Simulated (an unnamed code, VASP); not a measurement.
# GaS (P6_3/mmc) in two plane-wave programs, part 2 of 2

Wanted: the spread between two codes on one cell, functional and k mesh. The two relaxations start from unlike cells of this crystal (the structure described is the unnamed code's start), so only their ends are compared.

VASP 6.6.1 and the unnamed code.

So far: Set-up; VASP: relaxation of cell and atoms, PBEsol.

### 3. The unnamed code: relaxation of cell and atoms, PBEsol

Level of this step: the unnamed code beside VASP: Kohn-Sham DFT, plane waves, PBEsol (unnamed code).

The unnamed code runs on its default PAW (the set named soft_2) files.

Its own start cell and the same functional and mesh now go to the unnamed code.

input.yaml

```yaml
crystal:
  lattice:
    - [3.5932474, 0.0, 0.0]
    - [-1.7966237, 3.1118435, 0.0]
    - [0.0, 0.0, 16.014656]
  atoms:
    - { symbol: Ga, position: [0.33333333, 0.66666667, 0.32644957] }
    - { symbol: Ga, position: [0.66666667, 0.33333333, 0.82644957] }
    - { symbol: Ga, position: [0.66666667, 0.33333333, 0.67355043] }
    - { symbol: Ga, position: [0.33333333, 0.66666667, 0.17355043] }
    - { symbol: S, position: [0.33333333, 0.66666667, 0.8931489] }
    - { symbol: S, position: [0.66666667, 0.33333333, 0.3931489] }
    - { symbol: S, position: [0.66666667, 0.33333333, 0.1068511] }
    - { symbol: S, position: [0.33333333, 0.66666667, 0.6068511] }
basis:
  ecutwfc: 420
  xc_grid: 2
hamiltonian:
  xc: pbesol
kpoints:
  mp_grid: { grid: [9, 9, 2] }
scf:
  occupations: { method: fixed }
  max_iter: 100
relax:
  f_tol: 0.005
  max_steps: 60
  cell: {}
output:
  forces: true
  stress: true
checkpoint:
  write: "../cell.run"
  compress: false
  write_wavefunctions: false
  write_every: 100000
```

Launch:

```console
$ dft run input.yaml --threads 32 --pin off --max-ram 131891MiB --backend cpu --events-out ev --progress --plain --runs-dir out
```

Numbers of over 12 decimals in the logs are rounded to 6 here.

The program printed:

```text
Engine: dft, aarch64-unknown-linux-gnu
Pseudopotentials: kind: paw
Pseudopotential: Ga, paw, valence charge 13, recommended cutoff 420 eV (normal), Ga.paw
Pseudopotential: S, paw, valence charge 6, recommended cutoff 420 eV (normal), S.paw
Functional definition: PBEsol
  exchange = pbesol_x
  correlation = pbesol_c
Crystal: 8 atoms, lattice volume = 179.070 Å³
Basis set: ecut = 420 eV, 3461 PW (Γ), exchange–correlation on 50×50×216 points (8 copies of the dense FFT grid, shifted against one another)
Bands: 46, of which v1, the nominal top of the filled ones, is band 38 counted from 1 (37 counted from 0)
Symmetry: 24 space group operations
Space group: P63/mmc (ITA 194), of the structure as read, at distance tolerance 5.6e-5 Å
k-points: 24 of 162
Non-local potential: Ga, projectors of the file, l = 0: 2, l = 1: 2, l = 2: 3, l = 3: 1
Non-local potential: S, projectors of the file, l = 0: 2, l = 1: 2, l = 2: 2
PAW form: soft (Blöchl's): semilocal exchange-correlation on the pseudo side does not see the compensation charge
PAW frozen core: Ga, regenerated for the run's functional, and the local potential with it (the file was generated under x = pbe(κ = 0.804, μ = 0.219515), c = pbe(β = 0.066725))
PAW frozen core: S, regenerated for the run's functional, and the local potential with it (the file was generated under x = pbe(κ = 0.804, μ = 0.219515), c = pbe(β = 0.066725))
PAW one-centre angular grid: Ga, 590 points (default); XC on 64 Gauss nodes
PAW one-centre angular grid: S, 110 points (default); XC on 64 Gauss nodes
Initial density: superposition of atomic densities (neutral atoms: chi_scale 0, normalization atom), corrected by the library's trained network
Initial wavefunctions: pseudopotential atomic-orbital guess
Functional: x = pbesol(κ = 0.804, μ = 0.123457), c = pbesol(β = 0.046)
SCF iter   1: F=—  HF=-18517.668395 eV  |Δ(HF+E_count)|=         —  Δρ=4.98e-3  dr2=7.63e-2  Hψ=3554
preconditioner: auto → Resta (q_TF=auto, 2.365 Å⁻¹)  ε∞=3.9  [insulator: Δε(μ)=1.636 eV  Ē_g=14.089 eV  n_scr=54 (ndim 8)  ℏωp=24.2 eV  f_vac=0.073  ε∞_Penn≈3.9]
SCF iter   2: F=—  HF=-18517.650954 eV  |Δ(HF+E_count)|=   1.74e-2  Δρ=1.63e-3  dr2=5.91e-3  Hψ=1579
SCF iter   3: F=—  HF=-18517.650106 eV  |Δ(HF+E_count)|=   8.48e-4  Δρ=6.27e-4  dr2=8.42e-4  Hψ=1379
automatic band count: iteration 3 solves 44 bands in place of 46: the levels show a gap, and the empty bands left out lie too high to hold charge; the band table lists the bands solved (type scf.n_extra_bands for more)
SCF iter   4: F=—  HF=-18517.650182 eV  |Δ(HF+E_count)|=   7.55e-5  Δρ=1.94e-4  dr2=5.16e-5  Hψ=1951
[...]
SCF iter   7: F=-18517.650161 eV  HF=-18517.650161 eV  |Δ(HF+E_count)|=   1.46e-6  Δρ=4.32e-6  dr2=5.70e-8  Hψ=4437
SCF 1 converged in 7 iterations: F = -18517.650161 eV  dr2 = 5.70e-8
  greatest PAW one-centre occupation: 0.995 electrons in one spin orbital (limit 2), on the Ga atom at site 3 (counted from 0), in its partial waves of l = 2
relax step   1: F+E_penalty+E_count = -18517.65016099 eV  Δ(F+E_penalty+E_count) = +0.000e0 eV  max|allowed force component| = 1.210e-1 eV/Å  Δτ_max = 0.0000 Å  P = -0.542 GPa  Ω = 179.070 Å³  (7 SCF iters, dr2 threshold 1.00e-7 eV, accepted)
[...]
relax step   2: F+E_penalty+E_count = -18517.65775541 eV  Δ(F+E_penalty+E_count) = -7.594e-3 eV  max|allowed force component| = 6.802e-2 eV/Å  Δτ_max = 0.0254 Å  P = -0.088 GPa  Ω = 175.896 Å³  energy of the carried Pulay correction = +5.204e-4 eV  (6 SCF iters, dr2 threshold 8.00e-7 eV, accepted)
[...]
relax step   3: F+E_penalty+E_count = -18517.65910791 eV  Δ(F+E_penalty+E_count) = -1.353e-3 eV  max|allowed force component| = 1.203e-2 eV/Å  Δτ_max = 0.0134 Å  P = -0.040 GPa  Ω = 176.738 Å³  energy of the carried Pulay correction = +3.816e-4 eV  (6 SCF iters, dr2 threshold 2.89e-7 eV, accepted)
[...]
relax step   4: F+E_penalty+E_count = -18517.65914129 eV  Δ(F+E_penalty+E_count) = -3.338e-5 eV  max|allowed force component| = 1.813e-3 eV/Å  Δτ_max = 0.0007 Å  P = -0.004 GPa  Ω = 176.711 Å³  energy of the carried Pulay correction = +3.860e-4 eV  (4 SCF iters, dr2 threshold 9.04e-9 eV, accepted)
[...]
relax step   5: F+E_penalty+E_count = -18517.65876444 eV  Δ(F+E_penalty+E_count) = +3.768e-4 eV  max|allowed force component| = 1.775e-3 eV/Å  Δτ_max = 0.0000 Å  P = -0.004 GPa  Ω = 176.711 Å³  stress off target by 8.97e-3 GPa  SCF on the basis re-selected at this cell (its energy is not comparable with the rows above)  (6 SCF iters)
basis re-selected at this cell: Δ(F+E_penalty+E_count) = +3.768e-4 eV, ΔP = -0.000 GPa vs the last step (what re-selecting the basis moved, of the pressure what is left beyond the Pulay correction that the steps carried, after the strain that the cell walked since its last selection, with what the two solves' SCF thresholds leave and, on support functions, any second-order correction that the steps lacked; it is no m
SCF converged after 6 iterations
Free energy (F): -18517.658764 eV
Harris-Foulkes:  -18517.658764 eV  (|F-HF|=2.18e-11)
Internal energy: -18517.658764 eV  (E = F + TS)
E sigma→0 (E₀):  -18517.658764 eV
Fermi energy:    5.750809 eV
--- Per-component energies (eV) ---
  E_band       = -347.143548
  E_kinetic    = 888.438540
  E_local      = -10548.609095  (includes V_loc(G=0)·N_el)
  E_nonlocal   = 1820.270374
  E_hartree    = 4870.080844
  E_xc         = -657.382966
  E_vxc        = -580.319687  (∫ρ·V_xc dr)
  E_paw        = -10135.989665  (= ΣΔE_a)
  E_vpaw       = -1667.085090  (= ΣTr[D̂ρ^β])
  E_aug_tail   = -0.000454  (compensation charges beyond the density's cutoff)
  E_ewald      = -4758.166051
  E_core_change = 3.699709  (= ΣΔE_core)
  E_smearing   = -0.000000  (= −TS)
  E_closure    = 0.000000  (closes the sum)
  Σ components = -18517.658764   (vs F -18517.658764, Δ=0.00e0)
--- Forces (eV/Å), atoms counted from 1 ---
  atom   1  Ga     0.00000000    -0.00000000     0.00177490
  atom   2  Ga    -0.00000000     0.00000000     0.00177490
  atom   3  Ga    -0.00000000     0.00000000    -0.00177490
  atom   4  Ga     0.00000000    -0.00000000    -0.00177490
  atom   5  S     -0.00000000    -0.00000000    -0.00091014
  atom   6  S     -0.00000000     0.00000000    -0.00091014
  [... 2 more lines of this table ...]
  max |Σ_I F_I| component: 6.48e-17 eV/Å
--- Stress (GPa, compression-positive) ---
       -0.008972       0.000000       0.000000
        0.000000      -0.008972       0.000000
        0.000000       0.000000       0.005988
  P = ⅓ Tr σ = -0.0040 GPa (-0.040 kbar)
--- Relaxed structure (4 steps of the walk, 4 accepted, 1 SCFs on fresh bases) ---
  F+E_penalty+E_count = -18517.65876444 eV   max|allowed force component| = 1.775e-3 eV/Å   (the final SCF, on the basis selected at the relaxed cell)
  cell:  # Å, volume = 176.7106 Å³
    - [3.568623, 0, 0.0]
    - [-1.784312, 3.090518, 0.0]
    - [0.0, 0.0, 16.022508]
  atoms:
    - { symbol: Ga, position: [0.333333, 0.666667, 0.326040] }
    - { symbol: Ga, position: [0.666667, 0.333333, 0.826040] }
    - { symbol: Ga, position: [0.666667, 0.333333, 0.673960] }
    - { symbol: Ga, position: [0.333333, 0.666667, 0.173960] }
    - { symbol: S, position: [0.333333, 0.666667, 0.893850] }
    - { symbol: S, position: [0.666667, 0.333333, 0.393850] }
  [... 2 more lines of this table ...]
```

Elapsed: 2.3 s, on 32 threads of Arm Neoverse V2, shared host; peak memory 0.95 GiB.

Reading the cycles: dr2 is the Hartree energy of the density residual (eV), the measure of convergence; HF is the Harris–Foulkes estimate of the energy, which meets the free energy F at convergence.

### 4. Comparison

Known differences besides the potentials themselves: fixed occupations in the unnamed code, narrow Gaussian smearing in VASP; the cutoff is 420 eV in the unnamed code and 500 eV in VASP; the unnamed code makes its cores anew for this functional, VASP keeps those of its PBE data sets; the unnamed code adds a Pulay correction to the stress that steers its cell, VASP none. Total energies have different zeros and are not compared.

Compared:

```csv
quantity,unnamed code,VASP,difference
volume (Å³),176.71,176.69,+0.01 %
"edge a after relaxation, in the typed setting (Å)",3.569,3.566,+0.08 %
"edge c after relaxation, in the typed setting (Å)",16.023,16.047,-0.16 %
```

### 5. Outcome

| Quantity | Value |
| --- | --- |
| difference in edge c after relaxation, in the typed setting (relaxation of cell and atoms, PBEsol) | -0.16 % |

What this shows: The difference in edge c after relaxation, in the typed setting is -0.16 % (relaxation of cell and atoms, PBEsol), within the 1.2 % picked in this series as the mark of a large difference, as far as the stopping tolerances let one tell. How closely two codes agree says nothing of how well the functional describes the real material.

[Lines on the potential files, build, host, timing and source positions are cut from VASP's logs without a mark.]

[Logs are printed without paths, hosts, clocks, repeated set-up lines and the standing remarks that a program may print on its own settings, such as how far it seeks lower states.]

[Hosts, paths, dates, database ids (printed as entryN), source tags and the programs' standing remarks are cut or masked in the printed files.]

[VASP runs that did not converge can be left out without a line of their own.]
